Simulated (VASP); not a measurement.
# LaInAu (P-62m) in VASP: single point with r2SCAN

Aim: the single point of LaInAu with r2SCAN.

Program: VASP 6.6.1. These are calculated values, not measurements. Logs are shortened: lines on timing, memory, paths and dates and some standing lists are left out, and cuts for length are marked.

## 1. The cell of the first run

It takes space group P-62m (No. 189, hexagonal). Conventional cell: a = 7.667 Å, b = 7.667 Å, c = 4.229 Å, α = 90.00°, β = 90.00°, γ = 120.00°. La (site symmetry m2m) has 5 Au at 3.13 to 3.18 Å and 6 In at 3.35 to 3.49 Å and 6 La at 4.00 to 4.23 Å within 4.3 Å. In (site symmetry m2m) has 4 Au at 2.83 to 2.95 Å and 2 In at 3.27 Å and 6 La at 3.35 to 3.49 Å within 3.7 Å. Au (site symmetry -62m) has 6 In at 2.83 Å and 3 La at 3.18 Å within 3.7 Å. Within 3.9 Å of Au (site symmetry -6) lie 3 In at 2.95 Å and 6 La at 3.13 Å.

## 2. Single point, r2SCAN

Contents of POSCAR:

```
LaInAu
1.0
    7.6670854219      0.0000000000      0.0000000000
   -3.8335427110      6.6398907484      0.0000000000
    0.0000000000      0.0000000000      4.2290972700
La In Au
3 3 3
Direct
    0.5846612391      0.0000000000      0.5000000000
    0.4153387609      0.4153387609      0.5000000000
    0.0000000000      0.5846612391      0.5000000000
    0.2462898596      0.0000000000      0.0000000000
    0.7537101404      0.7537101404      0.0000000000
    0.0000000000      0.2462898596      0.0000000000
    0.0000000000      0.0000000000      0.5000000000
    0.3333333333      0.6666666667      0.0000000000
    0.6666666667      0.3333333333      0.0000000000
```

Contents of INCAR.step1:

```
ALGO = Normal
EDIFF = 1E-4
ENCUT = 520
GGA = PE
ISMEAR = -1
LASPH = T
LCHARG = F
LREAL = F
LWAVE = T
NBANDS = 62
NELM = 80
PREC = Accurate
SIGMA = 0.1
```

Contents of INCAR.step2:

```
ALGO = Normal
EDIFF = 1E-6
ENCUT = 520
ISIF = 2
ISMEAR = -1
ISTART = 1
LASPH = T
LCHARG = F
LMIXTAU = T
LREAL = F
LWAVE = F
METAGGA = R2SCAN
NBANDS = 62
NELM = 80
PREC = Accurate
SIGMA = 0.1
```

Contents of KPOINTS:

```
k-points
0
Gamma
  5 5 8
```

Potentials or basis: VASP PAW PBE potentials, release 64 (La, In_d, Au).

On the command line:

```bash
cat potpaw_PBE.64/La/POTCAR potpaw_PBE.64/In_d/POTCAR potpaw_PBE.64/Au/POTCAR > POTCAR
cp INCAR.step1 INCAR
mpirun -np 1 vasp_std > vasp.out
cp INCAR.step2 INCAR
mpirun -np 1 vasp_std > vasp.out
```

OUTCAR:

```text
EDIFF = 1E-6
   ENCUT = 520
   ISIF = 2
   ISMEAR = -1
   ISTART = 1
   LASPH = T
   LREAL = F
   METAGGA = R2SCAN
   NELM = 80
   PREC = Accurate

 ion  position               nearest neighbor table
   1  0.585  0.000  0.500-   9 3.13   9 3.13   8 3.13   8 3.13   7 3.18   4 3.35   4 3.35   6 3.49
                             6 3.49   5 3.49   5 3.49
   2  0.415  0.415  0.500-   9 3.13   9 3.13   8 3.13   8 3.13   7 3.18   5 3.35   5 3.35   6 3.49
                             6 3.49   4 3.49   4 3.49
   3  0.000  0.585  0.500-   8 3.13   8 3.13   9 3.13   9 3.13   7 3.18   6 3.35   6 3.35   5 3.49
                             5 3.49   4 3.49   4 3.49
   4  0.246  0.000  0.000-   7 2.83   7 2.83   8 2.95   9 2.95   5 3.27   6 3.27   1 3.35   1 3.35
                             3 3.49   3 3.49   2 3.49   2 3.49
   5  0.754  0.754  0.000-   7 2.83   7 2.83   8 2.95   9 2.95   4 3.27   6 3.27   2 3.35   2 3.35
                             3 3.49   3 3.49   1 3.49   1 3.49
   6  0.000  0.246  0.000-   7 2.83   7 2.83   9 2.95   8 2.95   4 3.27   5 3.27   3 3.35   3 3.35
                             2 3.49   2 3.49   1 3.49   1 3.49
   7  0.000  0.000  0.500-   4 2.83   4 2.83   5 2.83   5 2.83   6 2.83   6 2.83   1 3.18   2 3.18
                             3 3.18
   8  0.333  0.667  0.000-   4 2.95   6 2.95   5 2.95   3 3.13   3 3.13   1 3.13   1 3.13   2 3.13
                             2 3.13
   9  0.667  0.333  0.000-   6 2.95   4 2.95   5 2.95   1 3.13   1 3.13   3 3.13   3 3.13   2 3.13
                             2 3.13

  LATTYP: Found a hexagonal cell.
 ALAT       =     7.6670854219
 C/A-ratio  =     0.5515912550

  Lattice vectors:

 A1 = (   7.6670854219,   0.0000000000,   0.0000000000)
 A2 = (  -3.8335427110,   6.6398907484,   0.0000000000)
 A3 = (   0.0000000000,   0.0000000000,   4.2290972700)

Analysis of symmetry for initial positions (statically):
=====================================================================
 Subroutine PRICEL returns:
 Original cell was already a primitive cell.

 Routine SETGRP: Setting up the symmetry group for a
 hexagonal supercell.

 Subroutine GETGRP returns: Found 12 space group operations
 (whereof 12 operations were pure point group operations)
 out of a pool of 24 trial point group operations.

The static configuration has the point symmetry D_3h.

Analysis of symmetry for dynamics (positions and initial velocities):
=====================================================================
 Subroutine PRICEL returns:
 Original cell was already a primitive cell.

 Routine SETGRP: Setting up the symmetry group for a
 hexagonal supercell.

 Subroutine GETGRP returns: Found 12 space group operations
[... 128 lines left out ...]
   NUPDOWN=      -1.0000    fix difference up-down
   EMIN   =  10.00;   EMAX   =-10.00  energy-range for DOS
   EFERMI =   0.00;   METHOD = LEGACY
   ISMEAR =    -1;   SIGMA  =   0.10  broadening in eV -4-tet -1-fermi 0-gaus
   EFERMI_NEDOS =   21; number of points for ismear=-14 and -15
   IALGO  =     38    algorithm
   IMIX   =      4    mixing-type and parameters
     AMIX     =   0.40;   BMIX     =  1.00
     AMIX_MAG =   1.60;   BMIX_MAG =  1.00
  volume/ion in A,a.u.               =      23.92       161.43
  Fermi-wavevector in a.u.,A,eV,Ry     =   1.288620  2.435139 22.593048  1.660542
  Thomas-Fermi vector in A             =   2.420563
   LORBIT       =      0    0 simple, 1 ext, 2 COOP (PROOUT), +10 PAW based schemes
   METAGGA = R2SCAN    functional components
   LHFCALC =     F    Hartree Fock is set to
   AEXX    =    0.0000 exact exchange contribution
   IVDW    =     0    specifies the selected vdW correction
   LEPSILON=     F    determine dielectric tensor
   LRPA    =     F    only Hartree local field effects (RPA)
 non-spin polarized calculation
  energy-cutoff  :      520.00
  volume of cell :      215.30
 maximum number of plane-waves:      5828
 NGX is ok and might be reduce to    60
   NGX = 29   NGY = 29   NGZ = 15

 number of electron     105.0000012 magnetization

 Free energy of the ion-electron system (eV)
  ---------------------------------------------------
  ext. energy  EPLUGINS =         0.00000000
  ---------------------------------------------------
  free energy    TOTEN  =      -316.46017455 eV

  energy without entropy =     -316.32230907  energy(sigma->0) =     -316.39124181

 E-fermi :   9.5294     XC(G=0): -11.8030

 val. band max:        9.5272756331   @ k =   0.4000   0.0000   0.0000
 cond. band min:       9.5500318390   @ k =   0.4000   0.2000   0.2500
 fundamental gap:      0.0227562059
 Fermi energy:         9.5294471533

 k-point     1 :       0.0000    0.0000    0.0000
  band No.  band energies     occupation
      1     -24.4942      2.00000
      2     -24.4390      2.00000
      3     -24.4390      2.00000
      4      -8.2650      2.00000
      5      -8.0272      2.00000
      6      -8.0272      2.00000
[... 1549 lines left out ...]
     61      11.6906      0.00000
     62      11.7249      0.00000

 [... further k-points ...]

------------------------ aborting loop because EDIFF is reached ----------------------------------------

  FORCE on cell =-STRESS in cart. coord.  units (eV):
  Direction    XX          YY          ZZ          XY          YZ          ZX
  --------------------------------------------------------------------------------------
  -------------------------------------------------------------------------------------
  Total        7.1411804      7.1411804      7.7678498     -0.0000000      0.0000000     -0.0000000
  in kB       53.1424627     53.1424627     57.8059430     -0.0000000      0.0000000     -0.0000000
  external PRESSURE =      54.6969561 kB  Pullay stress =       0.0000000 kB

 VOLUME and BASIS-vectors are now :
 -----------------------------------------------------------------------------
  energy-cutoff  :      520.00
  volume of cell :      215.30
      direct lattice vectors                 reciprocal lattice vectors
     7.667085422  0.000000000  0.000000000     0.130427659  0.075302444  0.000000000
    -3.833542711  6.639890748  0.000000000     0.000000000  0.150604888  0.000000000
     0.000000000  0.000000000  4.229097270     0.000000000  0.000000000  0.236457082

 POSITION                                       TOTAL-FORCE (eV/Angst)
 -----------------------------------------------------------------------------------
      4.48265      0.00000      2.11455         0.007430     -0.000000     -0.000000
      1.59222      2.75780      2.11455        -0.003715     -0.006435     -0.000000
     -2.24132      3.88209      2.11455        -0.003715      0.006435      0.000000
      1.88833      0.00000      0.00000         0.010725      0.000000      0.000000
      2.88938      5.00455      0.00000        -0.005362     -0.009288      0.000000
     -0.94416      1.63534      0.00000        -0.005362      0.009288      0.000000
      0.00000      0.00000      2.11455        -0.000000     -0.000000      0.000000
     -0.00000      4.42659      0.00000        -0.000000     -0.000000      0.000000
      3.83354      2.21330      0.00000        -0.000000      0.000000      0.000000
 -----------------------------------------------------------------------------------
    total drift:                                0.000023      0.000040     -0.000000

  FREE ENERGIE OF THE ION-ELECTRON SYSTEM (eV)
  ---------------------------------------------------
  free  energy   TOTEN  =      -316.4601745504 eV

  energy  without entropy=     -316.3223090707  energy(sigma->0) =     -316.39124181
```

OUTCAR.step1:

```text
EDIFF = 1E-4
   ENCUT = 520
   GGA = PE
   ISMEAR = -1
   LASPH = T
[... 1816 lines left out ...]
     -0.94416      1.63534      0.00000        -0.052204      0.090421     -0.000000
      0.00000      0.00000      2.11455        -0.000000      0.000000     -0.000000
     -0.00000      4.42659      0.00000        -0.000000      0.000000     -0.000000
      3.83354      2.21330      0.00000        -0.000000      0.000000     -0.000000
 -----------------------------------------------------------------------------------
    total drift:                                0.000001      0.000002     -0.000000

  FREE ENERGIE OF THE ION-ELECTRON SYSTEM (eV)
  ---------------------------------------------------
  free  energy   TOTEN  =       -38.6657048033 eV

  energy  without entropy=      -38.5141504164  energy(sigma->0) =      -38.58992761
```

OSZICAR.step1:

```text
N       E                     dE             d eps       ncg     rms          rms(c)
DAV:   1     0.122662020328E+04    0.12266E+04   -0.41880E+04  3100   0.258E+03
DAV:   2     0.340503172675E+03   -0.88612E+03   -0.84363E+03  3212   0.536E+02
DAV:   3     0.405429397692E+02   -0.29996E+03   -0.29191E+03  4340   0.291E+02
DAV:   4    -0.304491168299E+02   -0.70992E+02   -0.67532E+02  5146   0.118E+02
DAV:   5    -0.414353863147E+02   -0.10986E+02   -0.10751E+02  5792   0.458E+01    0.165E+01
DAV:   6    -0.389684491728E+02    0.24669E+01   -0.72220E+01  5424   0.396E+01    0.111E+01
DAV:   7    -0.387242908657E+02    0.24416E+00   -0.92343E+00  5504   0.189E+01    0.456E+00
DAV:   8    -0.386817910463E+02    0.42500E-01   -0.18226E+00  5024   0.691E+00    0.161E+00
DAV:   9    -0.386667559340E+02    0.15035E-01   -0.23674E-01  5784   0.303E+00    0.930E-01
DAV:  10    -0.386660188598E+02    0.73707E-03   -0.35696E-02  6112   0.114E+00    0.543E-01
DAV:  11    -0.386657069604E+02    0.31190E-03   -0.10202E-02  5784   0.668E-01    0.111E-01
DAV:  12    -0.386657273634E+02   -0.20403E-04   -0.12467E-03  4512   0.237E-01    0.372E-02
DAV:  13    -0.386657048033E+02    0.22560E-04   -0.23770E-04  3152   0.125E-01
   1 F= -.38665705E+02 E0= -.38589928E+02  d E =-.151554E+00
```

Wall time 65 min (1 thread of Intel Xeon 8259CL, shared host); peak memory 0.58 GiB.

What came out:

| Quantity | Value |
| --- | --- |
| Free energy | -316.4602 eV |
| Pressure | 5.5 GPa |
| Largest force | 0.011 eV/Å |
| Band gap on the k mesh | zero (an odd number of electrons rules out a gap without spin polarisation) |

Forces in eV/Å, atoms in the order of the input:
```
La   0.007  0.000  0.000
La  -0.004 -0.006  0.000
La  -0.004  0.006  0.000
In   0.011  0.000  0.000
In  -0.005 -0.009  0.000
In  -0.005  0.009  0.000
Au   0.000  0.000  0.000
Au   0.000  0.000  0.000
Au   0.000  0.000  0.000
```

Stress tensor (GPa, compression positive):
```
5.31 0.00 0.00
0.00 5.31 0.00
0.00 0.00 5.78
```

Caveat: the cell stands under pressure; the PAW data sets were made with another functional, which shifts forces and pressure a little; spin-orbit coupling is left out, which moves the levels of the heavy elements.

The gap in the log of VASP goes by the Fermi energy; the results here count the filled bands.